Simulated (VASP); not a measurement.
# Mg8B16C15 (a cell with a defect) in VASP: electric field gradients with LDA

Aim: the electric field gradients of Mg8B16C15 (a cell with a defect) with LDA.

Everything below comes from runs of VASP 6.6.1. Logs are shortened: lines on timing, memory, paths and dates and some standing lists are left out, and cuts for length are marked.

## 1. The cell of the first run

The cell holds a defect, 39 atoms: a = 8.421 Å, b = 8.421 Å, c = 5.491 Å, α = 90.00°, β = 90.00°, γ = 65.96°.

## 2. Electric field gradients, LDA, collinear spin

INCAR

```
SYSTEM = Mg8B16C15
  PREC = Accurate
  ENCUT = 520
  EDIFF = 1E-8
  ISMEAR = -1
  SIGMA = 0.01
  LREAL = Auto
  LASPH = .True.
  NELM = 150
  ALGO = Normal
  ISIF = 2
  LWAVE = .False.
  LCHARG = .False.
  ISPIN = 2
  MAGMOM = 0.01 0.02 0.01 0.02 0.01 0 0.01 0.02 0.01 0.01 0.03 0.07 0.06 0.02 0.01 0.01 0.01 0.01 0.03 0.05 0.06 0.02 0.01 0.01 0.01 0.01 0.01 0.01 0.01 0 0 0 0 0.01 0.01 0.01 0.01 0 0
  LORBIT = 11
  NUPDOWN = 2.0
  GGA = CA
  LEFG = .True.
  NBANDS = 91
  KPAR = 4
```

KPOINTS

```
regular mesh
0
Gamma
  3 3 3
  0 0 0
```

POSCAR

```
Mg8B16C15
1.0
    4.5839536328      7.0641411618      0.0000000000
   -4.5839536328      7.0641411618      0.0000000000
    0.0000000000      0.0000000000      5.4907107475
Mg B C
8 16 15
Direct
    0.0019571729      0.5070645604      0.2501593283
    0.5045270606     -0.0196051412      0.2501610858
   -0.0063467291      0.0045897111     -0.0000648621
    0.5062195305      0.4983162759      0.0019650963
    0.0060924627      0.5025116671      0.7501579378
    0.4959875764      0.0095416957      0.7501507207
   -0.0058300564      0.0041384835      0.5003034923
    0.5059926600      0.4985451887      0.4982469697
    0.3137036374      0.4125118277      0.2501494247
    0.8112354167      0.9098706669      0.2501356958
    0.1824795459      0.0936863168      0.2501829358
    0.7028625544      0.5646383290      0.2502009570
    0.3884300831      0.8233329466     -0.0312915194
    0.9098957091      0.3166230902      0.0000615546
    0.0922632727      0.6917225262      0.0004021858
    0.5883717852      0.1867703620      0.0007229746
    0.3148015678      0.4143857701      0.7501317921
    0.8107761085      0.9094011579      0.7501397219
    0.1806085941      0.0981425585      0.7501698684
    0.6937667411      0.5903855750      0.7502035538
    0.3883079699      0.8232921152      0.5317034017
    0.9099023749      0.3165651236      0.5002899122
    0.0922990773      0.6916570801      0.4998918605
    0.5883496727      0.1867744285      0.4995439851
   -0.0103732398      0.2268497091      0.2501883577
    0.5109115052      0.2784377545      0.2501386882
    1.0081847260      0.7781899691      0.2501525186
    0.2261052039      0.4942893607     -0.0001347853
    0.7219552920     -0.0107244252      0.0003704478
    0.2692125034      1.0101609875      0.0003926272
    0.7732901133      0.5102595567     -0.0001608866
   -0.0087915342      0.2367254453      0.7501821954
    0.4949493920      0.7158375777      0.7501977657
    0.5093741414      0.2736389795      0.7501602037
    1.0136154112      0.7817993684      0.7501360262
    0.2262148420      0.4942858309      0.5004311484
    0.7218174412     -0.0108079297      0.4999092402
    0.2691354627      1.0101504662      0.4999703727
    0.7733216508      0.5102279509      0.5005737363
```

Potentials or basis: VASP PAW LDA potentials, release 64 (Mg, B, C).

The run is started by

```
> cat potpaw_LDA.64/Mg/POTCAR potpaw_LDA.64/B/POTCAR potpaw_LDA.64/C/POTCAR > POTCAR
> mpirun -np 4 vasp_std > vasp.out
```

OUTCAR:

```text
SYSTEM = Mg8B16C15
   PREC = Accurate
   ENCUT = 520
   EDIFF = 1E-8
   ISMEAR = -1
   LREAL = Auto
   LASPH = .True.
   NELM = 150
   ISIF = 2
   ISPIN = 2
   LORBIT = 11
   NUPDOWN = 2.0
   GGA = CA

 ion  position               nearest neighbor table
   1  0.002  0.507  0.250-  28 2.30  36 2.30  27 2.31  31 2.36  39 2.36  12 2.36  25 2.40   9 2.41
                            23 2.42  15 2.42  14 2.46  22 2.46   5 2.75   5 2.75
   2  0.505  0.980  0.250-  37 2.31  29 2.31  30 2.34  38 2.34  10 2.40  13 2.48  21 2.48  11 2.48
                            24 2.53  16 2.53  26 2.53   6 2.75   6 2.75
   3  0.994  0.005  1.000-  35 2.27  25 2.31  27 2.31  30 2.34  29 2.34  32 2.38  15 2.42  10 2.43
                            14 2.43  18 2.43  11 2.44  19 2.45   7 2.74   7 2.75
   4  0.506  0.498  0.002-  33 2.27  26 2.29  31 2.29  34 2.33  28 2.37  12 2.38  16 2.43  17 2.44
                             9 2.44  20 2.45  13 2.51   8 2.72   8 2.77
   5  0.006  0.503  0.750-  28 2.28  36 2.28  32 2.29  39 2.37  31 2.37  35 2.38  17 2.40  20 2.42
                            23 2.43  15 2.43  14 2.45  22 2.45   1 2.75   1 2.75
   6  0.496  0.010  0.750-  34 2.27  37 2.30  29 2.30  30 2.35  38 2.35  16 2.38  24 2.38  13 2.42
                            21 2.42  18 2.43  19 2.45  33 2.48   2 2.75   2 2.75
   7  0.994  0.004  0.500-  35 2.27  27 2.31  25 2.31  38 2.34  37 2.35  32 2.38  23 2.42  10 2.43
                            22 2.43  18 2.43  11 2.44  19 2.45   3 2.74   3 2.75
   8  0.506  0.499  0.498-  33 2.27  26 2.29  39 2.29  34 2.34  36 2.37  12 2.38  24 2.43  17 2.44
                             9 2.44  20 2.45  21 2.51   4 2.72   4 2.77
   9  0.314  0.413  0.250-  36 1.58  28 1.58  26 1.58   1 2.41   8 2.44   4 2.44
[... 16 lines left out ...]
  26  0.511  0.278  0.250-  24 1.58  16 1.58   9 1.58   4 2.29   8 2.29   2 2.53
  27  0.008  0.778  0.250-  10 1.58  15 1.58  23 1.58   1 2.31   7 2.31   3 2.31
[... 10 lines left out ...]
  38  0.269  0.010  0.500-  21 1.49  11 1.58  19 1.59   7 2.34   2 2.34   6 2.35
  39  0.773  0.510  0.501-  12 1.49  20 1.55  22 1.57   8 2.29   1 2.36   5 2.37

  LATTYP: Found a base centered orthorhombic cell.
 ALAT       =     9.1679072656
 B/A-ratio  =     1.5410585987
 C/A-ratio  =     0.5989055723

  Lattice vectors:

 A1 = (   4.5839536328,  -7.0641411618,   0.0000000000)
 A2 = (   4.5839536328,   7.0641411618,   0.0000000000)
 A3 = (   0.0000000000,   0.0000000000,   5.4907107475)

Analysis of symmetry for initial positions (statically):
=====================================================================
 Subroutine PRICEL returns:
 Original cell was already a primitive cell.

 Routine SETGRP: Setting up the symmetry group for a
 base centered orthorhombic supercell.

 Subroutine GETGRP returns: Found  1 space group operations
 (whereof  1 operations were pure point group operations)
 out of a pool of  8 trial point group operations.

The static configuration has the point symmetry C_1 .

Analysis of symmetry for dynamics (positions and initial velocities):
=====================================================================
 Subroutine PRICEL returns:
 Original cell was already a primitive cell.

 Routine SETGRP: Setting up the symmetry group for a
 base centered orthorhombic supercell.

 Subroutine GETGRP returns: Found  1 space group operations
 (whereof  1 operations were pure point group operations)
 out of a pool of  8 trial point group operations.

The dynamic configuration has the point symmetry C_1 .

Analysis of structural, dynamic, and magnetic symmetry:
=====================================================================
 Subroutine PRICEL returns:
 Original cell was already a primitive cell.

 Routine SETGRP: Setting up the symmetry group for a
 base centered orthorhombic supercell.

 Subroutine GETGRP returns: Found  1 space group operations
 (whereof  1 operations were pure point group operations)
 out of a pool of  8 trial point group operations.

The overall configuration has the point symmetry C_1 .

 Subroutine INISYM returns: Found  1 space group operations
 (whereof  1 operations are pure point group operations),
 and found     1 'primitive' translations

----------------------------------------------------------------------------------------

                                     Primitive cell
[... 197 lines left out ...]
  ---------------------------------------------------
  free energy    TOTEN  =      -287.86277330 eV

  energy without entropy =     -287.85974835  energy(sigma->0) =     -287.86126082

 E-fermi :   4.9437     XC(G=0): -11.0279

 val. band max:        6.2452896740   @ k =   0.3333  -0.3333   0.3333
 cond. band min:       5.6677020002   @ k =   0.0000   0.0000   0.0000
 fundamental gap:     -0.5775876738
 Fermi energy:         6.2535885164

 spin component 1

 k-point     1 :       0.0000    0.0000    0.0000
  band No.  band energies     occupation
      1     -10.3140      1.00000
      2      -9.5741      1.00000
      3      -9.1943      1.00000
      4      -8.6474      1.00000
      5      -8.5451      1.00000
      6      -8.4896      1.00000
[... 1067 lines left out ...]
     73       8.5262      0.00000
     74       8.8896      0.00000
 Fermi energy:         4.9437025602

 spin component 2

 k-point     1 :       0.0000    0.0000    0.0000
  band No.  band energies     occupation
      1     -10.2504      1.00000
      2      -9.5350      1.00000
      3      -9.1184      1.00000
      4      -8.5855      1.00000
      5      -8.5151      1.00000
      6      -8.4418      1.00000
[... 1067 lines left out ...]
     73       8.6267      0.00000
     74       8.9939      0.00000
 [bands above 74 left out]

------------------------ aborting loop because EDIFF is reached ----------------------------------------

  FORCE on cell =-STRESS in cart. coord.  units (eV):
  Direction    XX          YY          ZZ          XY          YZ          ZX
  --------------------------------------------------------------------------------------
  -------------------------------------------------------------------------------------
  Total       -5.3551709     -6.5737860      2.4122215      0.4858150     -0.0008540     -0.0025120
  in kB      -24.1282469    -29.6188369     10.8685001      2.1888869     -0.0038476     -0.0113178
  external PRESSURE =     -14.2928612 kB  Pullay stress =       0.0000000 kB

 VOLUME and BASIS-vectors are now :
 -----------------------------------------------------------------------------
  energy-cutoff  :      520.00
  volume of cell :      355.60
      direct lattice vectors                 reciprocal lattice vectors
     4.583953633  7.064141162  0.000000000     0.109076147  0.070780013  0.000000000
    -4.583953633  7.064141162  0.000000000    -0.109076147  0.070780013  0.000000000
     0.000000000  0.000000000  5.490710747     0.000000000  0.000000000  0.182125784

 POSITION                                       TOTAL-FORCE (eV/Angst)
 -----------------------------------------------------------------------------------
     -2.31539      3.59580      1.37355         0.136938      0.088437     -0.000127
     -2.18136     10.48970      1.37356         0.060796      0.197414      0.000348
      4.53382      7.05173      5.49035        -0.001718     -0.147811      0.042022
      0.03623      7.09618      0.01079        -0.186766     -0.246293     -0.009329
     -2.27556      3.59285      4.11890         0.048770      0.165122     -0.000270
      2.22985      3.57113      4.11886         0.121488      0.069471     -0.000124
[... 31 lines left out ...]
      1.18718      1.97292      2.74519         0.059222      0.088684     -0.065068
      1.20601      9.06718      2.74851         0.389633      0.066348      0.179173
 -----------------------------------------------------------------------------------
    total drift:                                0.019835      0.003564      0.006112

  FREE ENERGIE OF THE ION-ELECTRON SYSTEM (eV)
  ---------------------------------------------------
  free  energy   TOTEN  =      -287.8627733006 eV

  energy  without entropy=     -287.8597483460  energy(sigma->0) =     -287.86126082

 Electric field gradients (V/A^2)
---------------------------------------------------------------------
 ion       V_xx      V_yy      V_zz      V_xy      V_xz      V_yz
---------------------------------------------------------------------
   1       7.924    -3.452    -4.472    -4.509     0.022     0.004
   2       8.349    -1.368    -6.981    -8.710    -0.032    -0.065
   3       9.329    -3.325    -6.004     4.999     2.053    -2.113
   4      10.825    -3.358    -7.467     2.439    -4.397     0.375
   5       8.829    -3.961    -4.867    -3.791    -0.034    -0.021
   6       9.031    -4.638    -4.393    -3.954     0.035     0.035
[... 31 lines left out ...]
  38     -12.541    25.550   -13.009     7.663    -5.199     0.990
  39      -9.854    28.355   -18.501     7.919     1.323     1.925
---------------------------------------------------------------------

 Electric field gradients after diagonalization (V/A^2)
 (convention: |V_zz| > |V_xx| > |V_yy|)
----------------------------------------------------------------------
 ion       V_xx      V_yy      V_zz     asymmetry (V_yy - V_xx)/ V_zz
----------------------------------------------------------------------
   1      -5.023    -4.472     9.495       0.058
   2      -6.991    -6.472    13.464       0.039
   3      -8.291    -2.867    11.158       0.486
   4      -8.633    -3.534    12.167       0.419
   5      -5.006    -4.861     9.868       0.015
   6      -5.701    -4.392    10.092       0.130
[... 31 lines left out ...]
  38     -18.834    -8.200    27.034       0.393
  39     -18.713   -11.313    30.026       0.246
----------------------------------------------------------------------

           NMR quadrupolar parameters

 Cq : quadrupolar parameter    Cq=e*Q*V_zz/h
 eta: asymmetry parameters     (V_yy - V_xx)/ V_zz
 Q  : nuclear electric quadrupole moment in mb (millibarn)
----------------------------------------------------------------------
 ion       Cq(MHz)       eta       Q (mb)
----------------------------------------------------------------------
   1       0.023       0.058       1.000
   2       0.033       0.039       1.000
   3       0.027       0.486       1.000
   4       0.029       0.419       1.000
   5       0.024       0.015       1.000
   6       0.024       0.130       1.000
[... 31 lines left out ...]
  38       0.065       0.393       1.000
  39       0.073       0.246       1.000
----------------------------------------------------------------------

 total charge

# of ion       s       p       d       tot
------------------------------------------
    1        0.162   0.192   0.070   0.424
    2        0.166   0.178   0.056   0.400
    3        0.163   0.193   0.070   0.426
    4        0.168   0.193   0.067   0.428
    5        0.165   0.194   0.069   0.428
    6        0.161   0.192   0.071   0.424
[... 31 lines left out ...]
   38        0.842   1.741   0.000   2.583
   39        0.846   1.756   0.000   2.602
--------------------------------------------------
tot         25.470  48.794   0.539  74.803

 magnetization (x)

# of ion       s       p       d       tot
------------------------------------------
    1        0.002   0.003   0.003   0.008
    2        0.006   0.009   0.002   0.017
    3        0.002   0.002   0.003   0.007
    4        0.006   0.006   0.005   0.018
    5        0.005   0.005   0.003   0.013
    6        0.001   0.001   0.003   0.005
[... 31 lines left out ...]
   38        0.000   0.003   0.000   0.003
   39        0.000   0.002   0.000   0.003
--------------------------------------------------
tot          0.114   0.787   0.028   0.928
```

It took 14 min on 4 MPI ranks of Intel Xeon Platinum 8175M at 2.50GHz (Skylake/Cascade Lake), shared host; peak memory 0.77 GiB.

What came out:

| Property | Result |
| --- | --- |
| Free energy | -287.8628 eV |
| Pressure | -1.4 GPa |
| Largest force | 1.300 eV/Å |
| Net moment | 2.00 μB per cell |
| Site moments | Mg +0.01, +0.02 (each value once); B +0.02, +0.01, +0.06, +0.12, +0.11, +0.04, +0.05, +0.07 (each value once); C +0.01, +0.00 (each value once) μB |
| Largest electric field gradient by atom | Mg +9.5, +13.5, +11.2, +12.2, +9.9, +10.1, +12.1 (each value once); B +35.8, +35.6, +32.3, -35.5, -34.2, +32.5, +35.9, +35.3, +35.1, +35.2, +30.2, +28.0, +32.6 (each value once); C +31.3, +28.2, +29.1, +28.7, +27.1, +30.0, +31.7, -16.9, +29.4, +26.9, +29.2, +27.0 (each value once) V/Å² |
| Valence electrons inside the program's atomic spheres | Mg 0.42, 0.40, 0.43 (each value once); B 2.06, 2.07, 2.08, 2.04, 1.96, 2.09, 2.10, 1.95 (each value once); C 2.57, 2.55, 2.56, 2.58, 2.60, 2.59 (each value once) |

Forces on the atoms (eV/Å):
```
Mg   0.137  0.088  0.000
Mg   0.061  0.197  0.000
Mg  -0.002 -0.148  0.042
Mg  -0.187 -0.246 -0.009
Mg   0.049  0.165  0.000
Mg   0.121  0.069  0.000
Mg  -0.014 -0.150 -0.042
Mg  -0.182 -0.245  0.010
B    0.167  0.437 -0.004
B    0.202  0.319  0.004
B   -0.042 -0.324 -0.003
B   -1.292  0.142  0.002
B    0.903 -0.007 -0.226
B    0.089  0.256  0.149
B    0.186 -0.220  0.024
B    0.199 -0.314  0.152
B    0.276  0.218  0.005
B    0.324  0.461 -0.004
B    0.071 -0.113  0.003
B   -0.874 -0.676 -0.002
B    0.902 -0.006  0.223
B    0.086  0.256 -0.147
B    0.183 -0.219 -0.025
B    0.201 -0.315 -0.149
C   -0.057  0.450 -0.004
C   -0.080 -0.464 -0.001
C   -0.209 -0.049  0.000
C   -0.192  0.089  0.039
C   -0.212  0.143  0.012
C    0.051  0.084  0.068
C    0.389  0.069 -0.185
C    0.645 -0.454  0.001
C   -1.000  0.554  0.003
C   -0.526  0.049 -0.002
C   -0.412 -0.489  0.000
C   -0.201  0.079 -0.038
C   -0.208  0.158 -0.012
C    0.059  0.089 -0.065
C    0.390  0.066  0.179
```

Electric field gradients, principal values (V/Å²):
```csv
atom,least,middle,greatest (by size)
1 Mg,-4.472,-5.023,9.495
2 Mg,-6.472,-6.991,13.464
3 Mg,-2.867,-8.291,11.158
4 Mg,-3.534,-8.633,12.167
5 Mg,-4.861,-5.006,9.868
6 Mg,-4.392,-5.701,10.092
7 Mg,-2.871,-8.345,11.215
8 Mg,-3.509,-8.603,12.112
9 B,-16.373,-19.377,35.750
10 B,-16.471,-19.082,35.553
11 B,-13.547,-18.782,32.329
12 B,5.438,30.063,-35.501
13 B,10.729,23.462,-34.191
14 B,-13.277,-19.273,32.550
15 B,-16.395,-19.499,35.894
16 B,-15.407,-19.847,35.254
17 B,-15.858,-19.269,35.126
18 B,-14.776,-20.415,35.190
19 B,-11.372,-18.818,30.190
20 B,-9.495,-18.522,28.017
21 B,10.649,23.505,-34.155
22 B,-13.289,-19.321,32.610
23 B,-16.402,-19.455,35.857
24 B,-15.400,-19.875,35.275
25 C,-14.019,-17.295,31.314
26 C,-13.806,-17.520,31.326
27 C,-13.099,-15.072,28.171
28 C,-12.695,-16.444,29.139
29 C,-12.600,-16.119,28.719
30 C,-8.193,-18.858,27.051
31 C,-11.316,-18.723,30.038
32 C,-15.290,-16.394,31.683
33 C,0.475,16.447,-16.922
34 C,-13.215,-16.138,29.353
35 C,-10.359,-16.514,26.873
36 C,-12.701,-16.468,29.170
37 C,-12.578,-16.127,28.705
38 C,-8.200,-18.834,27.034
39 C,-11.313,-18.713,30.026
```

Caveat: the k points lie up to 0.38 Å⁻¹ apart; the moment is held away from its start; without QUAD_EFG the Cq values of the log hold for a quadrupole moment of 1 mb, not for the nuclei; the total moment is fixed, so each spin has its own Fermi level.
